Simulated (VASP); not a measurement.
# Ti2O3 (Tistarite) with r2SCAN: from relaxation to properties, part 5 of 6

Aim: relax Ti2O3 (Tistarite), then compute properties on the relaxed cell. Left out of this account: 1 further run (core levels: core levels are not valid at this level). The start is a cell from a database of measured crystal structures.

VASP 6.6.1; r2SCAN, no spin polarisation; plane waves and PAW (Ti_sv, O).

Still holding for the runs below: This run has no spin polarisation, although Ti can carry a moment. The k-mesh is coarse for a metal.

So far. Step 6 (Electric field gradients (r2SCAN)): The largest gradient, -26.98 V/Å², sits on O5 and like sites; times the quadrupole moment of a nucleus that has one, it gives the coupling that NMR and NQR see. Step 7 (Volume scan with r2SCAN): The pressure here is 16.77 GPa.

The database entry behind the starting cell differs from later determinations by our own check (about 0.2 % off), so it need not match the best structure at ambient conditions.

### 8. Volume scan with r2SCAN (run 2)

INCAR

```
SYSTEM = Ti2O3
PREC = Accurate
ENCUT = 520
EDIFF = 1E-06
NELM = 100
ISMEAR = 0
SIGMA = 0.05
LREAL = .FALSE.
ALGO = Normal
METAGGA = R2SCAN
LASPH = .TRUE.
NBANDS = 52
LORBIT = 11
LWAVE = .FALSE.
LCHARG = .FALSE.
KPAR = 8
ISIF = 2
```

POSCAR

```
Ti2O3
1.0
    2.5194622273      1.4546121951      4.5309537060
   -2.5194622273      1.4546121951      4.5309537060
    0.0000000000     -2.9092243904      4.5309537060
Ti O
4 6
Direct
    0.3442398145      0.3442398145      0.3442398145
    0.1557601855      0.1557601855      0.1557601855
    0.6557601855      0.6557601855      0.6557601855
    0.8442398145      0.8442398145      0.8442398145
    0.5645639169      0.9354360831      0.2500000000
    0.2500000000      0.5645639169      0.9354360831
    0.9354360831      0.2500000000      0.5645639169
    0.4354360831      0.0645639169      0.7500000000
    0.7500000000      0.4354360831      0.0645639169
    0.0645639169      0.7500000000      0.4354360831
```

KPOINTS

```
Automatic mesh
0
Gamma
5 5 5
0 0 0
```

The projector-augmented-wave data sets are Ti_sv and O (PBE family, release 64).

On the command line:

```console
> mpirun -np 8 vasp_std
```

What it wrote:

```text
[... set-up lines as in an earlier step ...]
 entering main loop
       N       E                     dE             d eps       ncg     rms          rms(c)
DAV:   1     0.134512095095E+04    0.13451E+04   -0.42832E+04  2000   0.205E+03
DAV:   2     0.111386693517E+03   -0.12337E+04   -0.11887E+04  1984   0.640E+02
DAV:   3    -0.141716155555E+03   -0.25310E+03   -0.24770E+03  2660   0.254E+02
DAV:   4    -0.163617057854E+03   -0.21901E+02   -0.21491E+02  3080   0.746E+01
DAV:   5    -0.164887663022E+03   -0.12706E+01   -0.12655E+01  3192   0.150E+01    0.386E+01
DAV:   6    -0.117842048399E+03    0.47046E+02   -0.10083E+02  2712   0.875E+01    0.111E+01
DAV:   7    -0.119103170234E+03   -0.12611E+01   -0.78000E+00  2848   0.134E+01    0.746E+00
DAV:   8    -0.119489435217E+03   -0.38626E+00   -0.33358E+00  2632   0.110E+01    0.357E+00
DAV:   9    -0.119251306050E+03    0.23813E+00   -0.19393E+00  2568   0.803E+00    0.874E-01
DAV:  10    -0.119251686693E+03   -0.38064E-03   -0.11984E-01  2604   0.237E+00    0.265E-01
DAV:  11    -0.119253150520E+03   -0.14638E-02   -0.93966E-03  2812   0.553E-01    0.850E-02
DAV:  12    -0.119253018605E+03    0.13192E-03   -0.74365E-04  2476   0.163E-01    0.605E-02
DAV:  13    -0.119253063007E+03   -0.44402E-04   -0.22739E-04  2812   0.104E-01    0.149E-02
DAV:  14    -0.119253061846E+03    0.11603E-05   -0.45015E-05  2964   0.422E-02    0.117E-02
DAV:  15    -0.119253064299E+03   -0.24531E-05   -0.25204E-06  1772   0.122E-02    0.397E-03
DAV:  16    -0.119253064282E+03    0.17426E-07   -0.11358E-06  1228   0.620E-03
   1 F= -.11925306E+03 E0= -.11925154E+03  d E =-.304186E-02
```

Run time: 46 s. Hardware: 8 MPI ranks of Intel Xeon 6975P-C (Granite Rapids), shared host; peak memory 2.5 GiB; 5.1 min of CPU time.

From OUTCAR (step 8):

```text
   ENCUT  =  520.0 eV  38.22 Ry    6.18 a.u.  10.01 10.01 10.01*2*pi/ulx,y,z

   NELECT =      84.0000    total number of electrons

 E-fermi :   9.5551

 k-point     1 :       0.0000    0.0000    0.0000
  band No.  band energies     occupation
    ...
     39       4.8284      2.00000
     40       4.9878      2.00000
     41       8.3655      2.00000
     42       9.4402      1.99885
     43       9.4402      1.99885
     44       9.7653      0.00000
     45       9.9861      0.00000
     46       9.9861      0.00000
     47      10.0822      0.00000
     48      10.0822      0.00000
    ...

  Total        6.5326398      6.5326398      6.6271663      0.0000000     -0.0000000     -0.0000000
  in kB      105.0517626    105.0517626    106.5718495      0.0000000     -0.0000000     -0.0000000
  external PRESSURE =     105.5584583 kB  Pullay stress =       0.0000000 kB

 POSITION                                       TOTAL-FORCE (eV/Angst)
 -----------------------------------------------------------------------------------
      0.00000     -0.00000      4.67920         0.000000     -0.000000      0.125937
      0.00000     -0.00000      2.11723         0.000000      0.000000     -0.125937
      0.00000     -0.00000      8.91366         0.000000      0.000000     -0.125937
      0.00000     -0.00000     11.47563         0.000000     -0.000000      0.125937
     -0.93440      1.45461      7.92917         0.145368     -0.000000      0.000000
     -0.79253     -1.53652      7.92917        -0.072684      0.125892     -0.000000
      1.72693      0.08191      7.92917        -0.072684     -0.125892     -0.000000
      0.93440     -1.45461      5.66369        -0.145368      0.000000      0.000000
      0.79253      1.53652      5.66369         0.072684     -0.125892     -0.000000
     -1.72693     -0.08191      5.66369         0.072684      0.125892     -0.000000
 -----------------------------------------------------------------------------------
    total drift:                               -0.000000     -0.000000      0.000000

  FREE ENERGIE OF THE ION-ELECTRON SYSTEM (eV)
  ---------------------------------------------------
  free  energy   TOTEN  =      -119.2530642820 eV

  energy  without entropy=     -119.2500224215  energy(sigma->0) =     -119.25154335

[... 4 parts as in an earlier step ...]

[... 12 further parts left out ...]
```

This step gave:

```yaml
free_energy_toten: -119.2531 eV
energy_at_zero_smearing: -119.2515 eV
fermi_energy: 9.555 eV
pressure: 10.56 GPa
```

Force by atom:

| atom | x (eV/Å) | y (eV/Å) | z (eV/Å) | size |
| --- | --- | --- | --- | --- |
| Ti1 | 0.000 | 0.000 | 0.126 | 0.126 |
| Ti2 | 0.000 | 0.000 | -0.126 | 0.126 |
| Ti3 | 0.000 | 0.000 | -0.126 | 0.126 |
| Ti4 | 0.000 | 0.000 | 0.126 | 0.126 |
| O5 | 0.145 | 0.000 | 0.000 | 0.145 |
| O6 | -0.073 | 0.126 | 0.000 | 0.145 |
| O7 | -0.073 | -0.126 | 0.000 | 0.145 |
| O8 | -0.145 | 0.000 | 0.000 | 0.145 |
| O9 | 0.073 | -0.126 | 0.000 | 0.145 |
| O10 | 0.073 | 0.126 | 0.000 | 0.145 |

The pressure falls from 16.77 to 10.56 GPa.

The run ends at a pressure of 10.56 GPa, with forces up to 0.15 eV/Å.

### 9. Volume scan with r2SCAN (run 3)

INCAR is that of step 8.

Changes to POSCAR since step 8:

```diff
@@ -2,5 +2,5 @@
 1.0
-    2.5194622273      1.4546121951      4.5309537060
-   -2.5194622273      1.4546121951      4.5309537060
-    0.0000000000     -2.9092243904      4.5309537060
+    2.5368383780      1.4646443204      4.5622026500
+   -2.5368383780      1.4646443204      4.5622026500
+    0.0000000000     -2.9292886409      4.5622026500
 Ti O
```

KPOINTS is that of step 8.

On the command line:

```console
> mpirun -np 8 vasp_std
```

What it wrote:

```text
[... set-up lines as in an earlier step ...]
 entering main loop
       N       E                     dE             d eps       ncg     rms          rms(c)
DAV:   1     0.133066119024E+04    0.13307E+04   -0.43040E+04  2008   0.204E+03
DAV:   2     0.103511622873E+03   -0.12271E+04   -0.11834E+04  1988   0.633E+02
DAV:   3    -0.142526216601E+03   -0.24604E+03   -0.24153E+03  2592   0.250E+02
DAV:   4    -0.163916785932E+03   -0.21391E+02   -0.21094E+02  3064   0.734E+01
[...]
DAV:  14    -0.119357003193E+03    0.16510E-05   -0.48913E-05  2800   0.420E-02    0.100E-02
DAV:  15    -0.119357005289E+03   -0.20952E-05   -0.19702E-06  1632   0.106E-02    0.392E-03
DAV:  16    -0.119357005139E+03    0.14921E-06   -0.10489E-06  1160   0.593E-03
   1 F= -.11935701E+03 E0= -.11935549E+03  d E =-.303044E-02
```

The job ended after 46 s (8 MPI ranks; peak memory 2.5 GiB).

Parts of OUTCAR (step 9):

```text
  Total        3.1212040      3.1212040      3.2104835      0.0000000     -0.0000000      0.0000000
  in kB       49.1679326     49.1679326     50.5743408      0.0000000     -0.0000000      0.0000000
  external PRESSURE =      49.6367353 kB  Pullay stress =       0.0000000 kB

 POSITION                                       TOTAL-FORCE (eV/Angst)
 -----------------------------------------------------------------------------------
      0.00000     -0.00000      4.71148         0.000000     -0.000000      0.059947
      0.00000     -0.00000      2.13183         0.000000      0.000000     -0.059947
      0.00000     -0.00000      8.97513         0.000000      0.000000     -0.059947
      0.00000     -0.00000     11.55478         0.000000     -0.000000      0.059947
     -0.94084      1.46464      7.98385         0.074002     -0.000000     -0.000000
     -0.79800     -1.54712      7.98385        -0.037001      0.064088     -0.000000
      1.73884      0.08247      7.98385        -0.037001     -0.064088     -0.000000
      0.94084     -1.46464      5.70275        -0.074002     -0.000000     -0.000000
      0.79800      1.54712      5.70275         0.037001     -0.064088     -0.000000
     -1.73884     -0.08247      5.70275         0.037001      0.064088     -0.000000
 -----------------------------------------------------------------------------------
    total drift:                               -0.000000     -0.000000      0.000000

  FREE ENERGIE OF THE ION-ELECTRON SYSTEM (eV)
  ---------------------------------------------------
  free  energy   TOTEN  =      -119.3570051394 eV

  energy  without entropy=     -119.3539747022  energy(sigma->0) =     -119.35548992

[... 1 part as in an earlier step ...]

[... 2 further parts left out ...]
[key lines of the parts left out:]
E-fermi :   9.2708
```

The pressure falls from 10.56 to 4.96 GPa.

The run ends at a pressure of 4.96 GPa, with forces up to 0.074 eV/Å.

### 10. Volume scan with r2SCAN (run 4)

INCAR is that of step 9.

Changes to POSCAR since step 9:

```diff
@@ -2,5 +2,5 @@
 1.0
-    2.5368383780      1.4646443204      4.5622026500
-   -2.5368383780      1.4646443204      4.5622026500
-    0.0000000000     -2.9292886409      4.5622026500
+    2.5539796978      1.4745408660      4.5930292787
+   -2.5539796978      1.4745408660      4.5930292787
+    0.0000000000     -2.9490817321      4.5930292787
 Ti O
```

KPOINTS is that of step 9.

On the command line:

```console
> mpirun -np 8 vasp_std
```

What it wrote:

```text
[... set-up lines as in an earlier step ...]
 entering main loop
       N       E                     dE             d eps       ncg     rms          rms(c)
[... 13 cycles as in an earlier step ...]
DAV:  14    -0.119392035877E+03    0.13271E-05   -0.52207E-05  2764   0.416E-02    0.961E-03
DAV:  15    -0.119392038209E+03   -0.23311E-05   -0.20442E-06  1644   0.106E-02    0.424E-03
DAV:  16    -0.119392037564E+03    0.64409E-06   -0.11128E-06  1128   0.598E-03
   1 F= -.11939204E+03 E0= -.11939053E+03  d E =-.302131E-02
```

Wall time 60 s (8 MPI ranks); peak memory 2.7 GiB.

OUTCAR, selected parts (step 10):

```text
  Total       -0.0777427     -0.0777427      0.0072951      0.0000000     -0.0000000      0.0000000
  in kB       -1.2001771     -1.2001771      0.1126205      0.0000000     -0.0000000      0.0000000
  external PRESSURE =      -0.7625779 kB  Pullay stress =       0.0000000 kB

 POSITION                                       TOTAL-FORCE (eV/Angst)
 -----------------------------------------------------------------------------------
      0.00000     -0.00000      4.74331         0.000000      0.000000     -0.000930
      0.00000     -0.00000      2.14623         0.000000     -0.000000      0.000930
      0.00000     -0.00000      9.03578         0.000000     -0.000000      0.000930
      0.00000     -0.00000     11.63285         0.000000      0.000000     -0.000930
     -0.94720      1.47454      8.03780         0.007111     -0.000000     -0.000000
     -0.80339     -1.55757      8.03780        -0.003556      0.006158      0.000000
      1.75059      0.08303      8.03780        -0.003556     -0.006158      0.000000
      0.94720     -1.47454      5.74129        -0.007111      0.000000     -0.000000
      0.80339      1.55757      5.74129         0.003556     -0.006158      0.000000
     -1.75059     -0.08303      5.74129         0.003556      0.006158      0.000000
 -----------------------------------------------------------------------------------
    total drift:                                0.000000     -0.000000      0.000000

  FREE ENERGIE OF THE ION-ELECTRON SYSTEM (eV)
  ---------------------------------------------------
  free  energy   TOTEN  =      -119.3920375644 eV

  energy  without entropy=     -119.3890162593  energy(sigma->0) =     -119.39052691

[... 2 parts as in an earlier step ...]

[... 1 further part left out ...]
[key lines of the parts left out:]
E-fermi :   8.9956
```

The pressure falls from 4.96 to -0.08 GPa, so it vanishes between these two volumes.

### 11. Volume scan with r2SCAN (run 5)

INCAR is that of step 10.

Changes to POSCAR since step 10:

```diff
@@ -2,5 +2,5 @@
 1.0
-    2.5539796978      1.4745408660      4.5930292787
-   -2.5539796978      1.4745408660      4.5930292787
-    0.0000000000     -2.9490817321      4.5930292787
+    2.5708939636      1.4843063219      4.6234475776
+   -2.5708939636      1.4843063219      4.6234475776
+    0.0000000000     -2.9686126439      4.6234475776
 Ti O
```

KPOINTS is that of step 10.

On the command line:

```console
> mpirun -np 8 vasp_std
```

What it wrote:

```text
[... set-up lines as in an earlier step ...]
 entering main loop
       N       E                     dE             d eps       ncg     rms          rms(c)
DAV:   1     0.131439424798E+04    0.13144E+04   -0.42969E+04  2016   0.202E+03
DAV:   2     0.101334798462E+03   -0.12131E+04   -0.11699E+04  2004   0.629E+02
DAV:   3    -0.143420050273E+03   -0.24475E+03   -0.23995E+03  2604   0.248E+02
DAV:   4    -0.164308920927E+03   -0.20889E+02   -0.20711E+02  3080   0.730E+01
[...]
DAV:  14    -0.119364918369E+03   -0.19831E-06   -0.38365E-05  2828   0.361E-02    0.946E-03
DAV:  15    -0.119364920621E+03   -0.22523E-05   -0.16662E-06  1568   0.101E-02    0.419E-03
DAV:  16    -0.119364919918E+03    0.70344E-06   -0.12435E-06  1236   0.611E-03
   1 F= -.11936492E+03 E0= -.11936341E+03  d E =-.301459E-02
```

Wall time 61 s (8 MPI ranks); peak memory 2.6 GiB.

From OUTCAR (step 11):

```text
  Total       -3.0713344     -3.0713344     -2.9969624     -0.0000000      0.0000000     -0.0000000
  in kB      -46.4849957    -46.4849957    -45.3593671     -0.0000000      0.0000000     -0.0000000
  external PRESSURE =     -46.1097861 kB  Pullay stress =       0.0000000 kB

 POSITION                                       TOTAL-FORCE (eV/Angst)
 -----------------------------------------------------------------------------------
      0.00000     -0.00000      4.77472         0.000000      0.000000     -0.056669
      0.00000     -0.00000      2.16045         0.000000     -0.000000      0.056669
      0.00000     -0.00000      9.09562         0.000000     -0.000000      0.056669
      0.00000     -0.00000     11.70990         0.000000      0.000000     -0.056669
     -0.95347      1.48431      8.09103        -0.054540     -0.000000      0.000000
     -0.80871     -1.56789      8.09103         0.027270     -0.047233      0.000000
      1.76218      0.08358      8.09103         0.027270      0.047233      0.000000
      0.95347     -1.48431      5.77931         0.054540     -0.000000      0.000000
      0.80871      1.56789      5.77931        -0.027270      0.047233      0.000000
     -1.76218     -0.08358      5.77931        -0.027270     -0.047233      0.000000
 -----------------------------------------------------------------------------------
    total drift:                                0.000000     -0.000000      0.000000

  FREE ENERGIE OF THE ION-ELECTRON SYSTEM (eV)
  ---------------------------------------------------
  free  energy   TOTEN  =      -119.3649199180 eV

  energy  without entropy=     -119.3619053271  energy(sigma->0) =     -119.36341262

[... 1 part as in an earlier step ...]

[... 2 further parts left out ...]
[key lines of the parts left out:]
E-fermi :   8.7293
```

The pressure falls from -0.08 to -4.61 GPa.

The run ends at a pressure of -4.61 GPa, with forces up to 0.057 eV/Å.

### 12. Volume scan with r2SCAN (run 6)

INCAR is that of step 11.

Changes to POSCAR since step 11:

```diff
@@ -2,5 +2,5 @@
 1.0
-    2.5708939636      1.4843063219      4.6234475776
-   -2.5708939636      1.4843063219      4.6234475776
-    0.0000000000     -2.9686126439      4.6234475776
+    2.5875885480      1.4939449447      4.6534708057
+   -2.5875885480      1.4939449447      4.6534708057
+    0.0000000000     -2.9878898895      4.6534708057
 Ti O
```

KPOINTS is that of step 11.

On the command line:

```console
> mpirun -np 8 vasp_std
```

What it wrote:

```text
[... set-up lines as in an earlier step ...]
 entering main loop
       N       E                     dE             d eps       ncg     rms          rms(c)
DAV:   1     0.131056979451E+04    0.13106E+04   -0.42949E+04  2048   0.201E+03
DAV:   2     0.101865638560E+03   -0.12087E+04   -0.11660E+04  1980   0.624E+02
DAV:   3    -0.143278908973E+03   -0.24514E+03   -0.24038E+03  2648   0.247E+02
DAV:   4    -0.164354361336E+03   -0.21075E+02   -0.20831E+02  3080   0.733E+01
[...]
DAV:  14    -0.119282135144E+03    0.37178E-06   -0.41394E-05  2812   0.373E-02    0.899E-03
DAV:  15    -0.119282137224E+03   -0.20798E-05   -0.15859E-06  1500   0.976E-03    0.408E-03
DAV:  16    -0.119282136483E+03    0.74055E-06   -0.14512E-06  1280   0.631E-03
   1 F= -.11928214E+03 E0= -.11928063E+03  d E =-.300838E-02
```

Wall time 59 s (8 MPI ranks); peak memory 2.6 GiB.

From OUTCAR (step 12):

```text
  Total       -5.8782237     -5.8782237     -5.8114937      0.0000000      0.0000000      0.0000000
  in kB      -87.2566700    -87.2566700    -86.2661262      0.0000000      0.0000000      0.0000000
  external PRESSURE =     -86.9264887 kB  Pullay stress =       0.0000000 kB

 POSITION                                       TOTAL-FORCE (eV/Angst)
 -----------------------------------------------------------------------------------
      0.00000     -0.00000      4.80573         0.000000      0.000000     -0.107527
      0.00000     -0.00000      2.17448         0.000000     -0.000000      0.107527
      0.00000     -0.00000      9.15468         0.000000     -0.000000      0.107527
      0.00000     -0.00000     11.78594         0.000000      0.000000     -0.107527
     -0.95966      1.49394      8.14357        -0.111815     -0.000000     -0.000000
     -0.81396     -1.57807      8.14357         0.055907     -0.096835     -0.000000
      1.77363      0.08412      8.14357         0.055907      0.096835     -0.000000
      0.95966     -1.49394      5.81684         0.111815     -0.000000     -0.000000
      0.81396      1.57807      5.81684        -0.055907      0.096835     -0.000000
     -1.77363     -0.08412      5.81684        -0.055907     -0.096835     -0.000000
 -----------------------------------------------------------------------------------
    total drift:                                0.000000     -0.000000      0.000000

  FREE ENERGIE OF THE ION-ELECTRON SYSTEM (eV)
  ---------------------------------------------------
  free  energy   TOTEN  =      -119.2821364835 eV

  energy  without entropy=     -119.2791281058  energy(sigma->0) =     -119.28063229

[... 1 part as in an earlier step ...]

[... 2 further parts left out ...]
[key lines of the parts left out:]
E-fermi :   8.4712
```

The pressure falls from -4.61 to -8.69 GPa.

The run ends at a pressure of -8.69 GPa, with forces up to 0.11 eV/Å.

(Continued in part 6 of 6.)

[Lines on the potential files, build, host, timing and source positions are cut from VASP's logs without a mark.]

[Logs are printed without paths, hosts, clocks, repeated set-up lines and the standing remarks that a program may print on its own settings, such as how far it seeks lower states.]

[Hosts, paths, dates, database ids (printed as entryN), source tags and the programs' standing remarks are cut or masked in the printed files.]

[A measured line is paired with the nearest computed mode of its activity, which favours agreement.]

[In band tables of VASP the shares of atoms and orbitals are scaled to a sum of 1 inside the atoms' spheres.]
